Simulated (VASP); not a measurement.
# YTl (Pm-3m) in VASP: a series of runs, part 2 of 2

VASP 6.6.1. The steps go on from the part before.

## (3) Relaxation of the atoms, r2SCAN

This run uses another cell than the first one, of 27.52 Å³/atom.

The input, POSCAR:

```
YTl
1.0
    3.8040798600      0.0000000000      0.0000000000
    0.0000000000      3.8040798600      0.0000000000
    0.0000000000      0.0000000000      3.8040798600
Y Tl
1 1
Direct
    0.5000000000      0.5000000000      0.5000000000
    0.0000000000      0.0000000000      0.0000000000
```

The input, INCAR.step1:

```
SYSTEM = YTl
PREC     = Accurate       ! precision mode
ENCUT    = 520            ! plane-wave cutoff, eV
ISMEAR   = -1             ! smearing method
SIGMA    = 0.1            ! smearing width, eV
LREAL    = .FALSE.        ! projectors in reciprocal space
LASPH    = .TRUE.         ! aspherical terms in the spheres
NELM     = 100            ! most SCF steps
GGA      = PE             ! functional
ALGO     = Normal         ! electronic algorithm
EDIFF    = 1E-4           ! SCF threshold, eV
LWAVE    = .TRUE.         ! write WAVECAR
LCHARG   = .FALSE.        ! write CHGCAR
```

The input, INCAR.step2:

```
SYSTEM = YTl
PREC     = Accurate       ! precision mode
ENCUT    = 520            ! plane-wave cutoff, eV
EDIFF    = 1E-6           ! SCF threshold, eV
ISMEAR   = -1             ! smearing method
SIGMA    = 0.1            ! smearing width, eV
LREAL    = .FALSE.        ! projectors in reciprocal space
LASPH    = .TRUE.         ! aspherical terms in the spheres
NELM     = 100            ! most SCF steps
ALGO     = Normal         ! electronic algorithm
ISIF     = 2              ! what is computed and relaxed
LWAVE    = .FALSE.        ! write WAVECAR
LCHARG   = .FALSE.        ! write CHGCAR
METAGGA  = R2SCAN         ! meta-GGA
LMIXTAU  = .TRUE.       
IBRION   = 2              ! ionic algorithm
NSW      = 50             ! ionic steps
EDIFFG   = -0.01          ! ionic threshold
ISTART   = 1
```

The input, KPOINTS:

```
Automatic mesh
0
G
  9 9 9
  0 0 0
```

Potentials or basis: VASP PAW PBE potentials, release 64 (Y_sv, Tl_d).

Started as:

```console
> cat potpaw_PBE.64/Y_sv/POTCAR potpaw_PBE.64/Tl_d/POTCAR > POTCAR
> cp INCAR.step1 INCAR
> mpirun -np 1 vasp_std > vasp.out
> cp INCAR.step2 INCAR
> mpirun -np 1 vasp_std > vasp.out
```

OUTCAR:

```text
SYSTEM = YTl
   PREC = Accurate
   ENCUT = 520
   EDIFF = 1E-6
   ISMEAR = -1
   LREAL = .FALSE.
   LASPH = .TRUE.
   NELM = 100
   ISIF = 2
   METAGGA = R2SCAN
   IBRION = 2
   NSW = 50
   EDIFFG = -0.01
   ISTART = 1

 ion  position               nearest neighbor table
   1  0.500  0.500  0.500-   2 3.29   2 3.29   2 3.29   2 3.29   2 3.29   2 3.29   2 3.29   2 3.29

   2  0.000  0.000  0.000-   1 3.29   1 3.29   1 3.29   1 3.29   1 3.29   1 3.29   1 3.29   1 3.29

  LATTYP: Found a simple cubic cell.
 ALAT       =     3.8040798600

  Lattice vectors:

 A1 = (   3.8040798600,   0.0000000000,   0.0000000000)
 A2 = (   0.0000000000,   3.8040798600,   0.0000000000)
 A3 = (   0.0000000000,   0.0000000000,   3.8040798600)

Analysis of symmetry for initial positions (statically):
=====================================================================
 Subroutine PRICEL returns:
 Original cell was already a primitive cell.

 Routine SETGRP: Setting up the symmetry group for a
 simple cubic supercell.

 Subroutine GETGRP returns: Found 48 space group operations
 (whereof 48 operations were pure point group operations)
 out of a pool of 48 trial point group operations.

The static configuration has the point symmetry O_h .

Analysis of symmetry for dynamics (positions and initial velocities):
=====================================================================
 Subroutine PRICEL returns:
 Original cell was already a primitive cell.

 Routine SETGRP: Setting up the symmetry group for a
 simple cubic supercell.

 Subroutine GETGRP returns: Found 48 space group operations
 (whereof 48 operations were pure point group operations)
 out of a pool of 48 trial point group operations.

The dynamic configuration has the point symmetry O_h .

[... 114 lines left out ...]
   EFERMI_NEDOS =   21; number of points for ismear=-14 and -15
   IALGO  =     38    algorithm
   IMIX   =      4    mixing-type and parameters
     AMIX     =   0.40;   BMIX     =  1.00
     AMIX_MAG =   1.60;   BMIX_MAG =  1.00
  volume/ion in A,a.u.               =      27.52       185.74
  Fermi-wavevector in a.u.,A,eV,Ry     =   1.241354  2.345819 20.966027  1.540960
  Thomas-Fermi vector in A             =   2.375755
   LORBIT       =      0    0 simple, 1 ext, 2 COOP (PROOUT), +10 PAW based schemes
   METAGGA = R2SCAN    functional components
   LHFCALC =     F    Hartree Fock is set to
   AEXX    =    0.0000 exact exchange contribution
   IVDW    =     0    specifies the selected vdW correction
   LEPSILON=     F    determine dielectric tensor
   LRPA    =     F    only Hartree local field effects (RPA)
 conjugate gradient relaxation of ions
 non-spin polarized calculation
  energy-cutoff  :      520.00
  volume of cell :       55.05
 maximum number of plane-waves:      1503
   NGX = 15   NGY = 15   NGZ = 15

 number of electron      23.9999992 magnetization

 Free energy of the ion-electron system (eV)
  ---------------------------------------------------
  ext. energy  EPLUGINS =         0.00000000
  ---------------------------------------------------
  free energy    TOTEN  =       -74.43658628 eV

  energy without entropy =      -74.39691688  energy(sigma->0) =      -74.41675158

 E-fermi :   5.8663     XC(G=0): -11.0660

 val. band max:        5.8329858836   @ k =   0.3333   0.1111   0.0000
 cond. band min:       5.8955419585   @ k =   0.3333   0.0000   0.0000
 fundamental gap:      0.0625560748
 Fermi energy:         5.8663422520

 k-point     1 :       0.0000    0.0000    0.0000
  band No.  band energies     occupation
      1     -39.0469      2.00000
      2     -18.2950      2.00000
      3     -18.2950      2.00000
      4     -18.2950      2.00000
      5      -6.3334      2.00000
      6      -6.3334      2.00000
[... 433 lines left out ...]
      3     -18.4121      2.00000
      4     -18.2880      2.00000
      5      -6.2877      2.00000
      6      -6.1936      2.00000
[... 8 lines left out ...]
     15       8.3667      0.00000
     16       9.5375      0.00000

 [... further k-points ...]

------------------------ aborting loop because EDIFF is reached ----------------------------------------

  FORCE on cell =-STRESS in cart. coord.  units (eV):
  Direction    XX          YY          ZZ          XY          YZ          ZX
  --------------------------------------------------------------------------------------
  -------------------------------------------------------------------------------------
  Total       -0.3287898     -0.3287898     -0.3287898      0.0000000     -0.0000000      0.0000000
  in kB       -9.5692972     -9.5692972     -9.5692972      0.0000000     -0.0000000      0.0000000
  external PRESSURE =      -9.5692972 kB  Pullay stress =       0.0000000 kB

 VOLUME and BASIS-vectors are now :
 -----------------------------------------------------------------------------
  energy-cutoff  :      520.00
  volume of cell :       55.05
      direct lattice vectors                 reciprocal lattice vectors
     3.804079860  0.000000000  0.000000000     0.262875659  0.000000000  0.000000000
     0.000000000  3.804079860  0.000000000     0.000000000  0.262875659  0.000000000
     0.000000000  0.000000000  3.804079860     0.000000000  0.000000000  0.262875659

 POSITION                                       TOTAL-FORCE (eV/Angst)
 -----------------------------------------------------------------------------------
      1.90204      1.90204      1.90204         0.000000      0.000000      0.000000
      0.00000      0.00000      0.00000         0.000000      0.000000      0.000000
 -----------------------------------------------------------------------------------
    total drift:                               -0.000000      0.000000      0.000000

  FREE ENERGIE OF THE ION-ELECTRON SYSTEM (eV)
  ---------------------------------------------------
  free  energy   TOTEN  =       -74.4365862776 eV

  energy  without entropy=      -74.3969168795  energy(sigma->0) =      -74.41675158

 reached required accuracy - stopping structural energy minimisation
```

OSZICAR.step1:

```text
N       E                     dE             d eps       ncg     rms          rms(c)
DAV:   1     0.106616254207E+03    0.10662E+03   -0.13032E+04  1144   0.143E+03
DAV:   2    -0.587566760131E+01   -0.11249E+03   -0.11168E+03  1496   0.301E+02
DAV:   3    -0.985478317624E+01   -0.39791E+01   -0.39714E+01  1800   0.412E+01
DAV:   4    -0.994669413511E+01   -0.91911E-01   -0.91887E-01  1392   0.510E+00
DAV:   5    -0.994834242645E+01   -0.16483E-02   -0.16480E-02  1464   0.567E-01    0.236E+01
DAV:   6    -0.951939062720E+01    0.42895E+00   -0.73560E-01  1264   0.497E+00    0.154E+01
DAV:   7    -0.946436888369E+01    0.55022E-01   -0.95810E-01  1680   0.567E+00    0.223E+00
DAV:   8    -0.944483643905E+01    0.19532E-01   -0.25522E-01  1224   0.267E+00    0.525E-01
DAV:   9    -0.944168173846E+01    0.31547E-02   -0.35232E-02  1224   0.912E-01    0.198E-01
DAV:  10    -0.944136190403E+01    0.31983E-03   -0.13595E-03  1264   0.238E-01    0.148E-01
DAV:  11    -0.944133064753E+01    0.31256E-04   -0.76658E-04  1344   0.151E-01
   1 F= -.94413306E+01 E0= -.94182065E+01  d E =-.462482E-01
```

Run time: 40 s. Hardware: 1 thread of Intel Xeon 6975P-C (Granite Rapids), shared host; peak memory 0.19 GiB.

What came out:

```yaml
Free_energy: -74.4366 eV
Pressure_after_relaxing: -1.0 GPa
Band_gap_on_the_k_mesh: zero (bands 12 and 13 overlap by 2.15 eV)
```

Final structure:
```
CELL_PARAMETERS angstrom
3.80408 0.00000 0.00000
0.00000 3.80408 0.00000
0.00000 0.00000 3.80408
ATOMIC_POSITIONS crystal
Y 0.50000 0.50000 0.50000
Tl 0.00000 0.00000 0.00000
```

Levels at points of the mesh, in eV from the Fermi level:
```csv
k point,band 10,band 11,band 12,band 13,band 14,band 15
"(0.00, 0.00, 0.00)",-9.41,-0.11,-0.11,2.99,2.99,2.99
```

Caveat: the relaxation stopped at its first step, so nothing moved; the PAW data sets were made with another functional, which shifts forces and pressure a little; spin-orbit coupling is left out, which moves the levels of the heavy elements.

The gap in the log of VASP goes by the Fermi energy; the results here count the filled bands.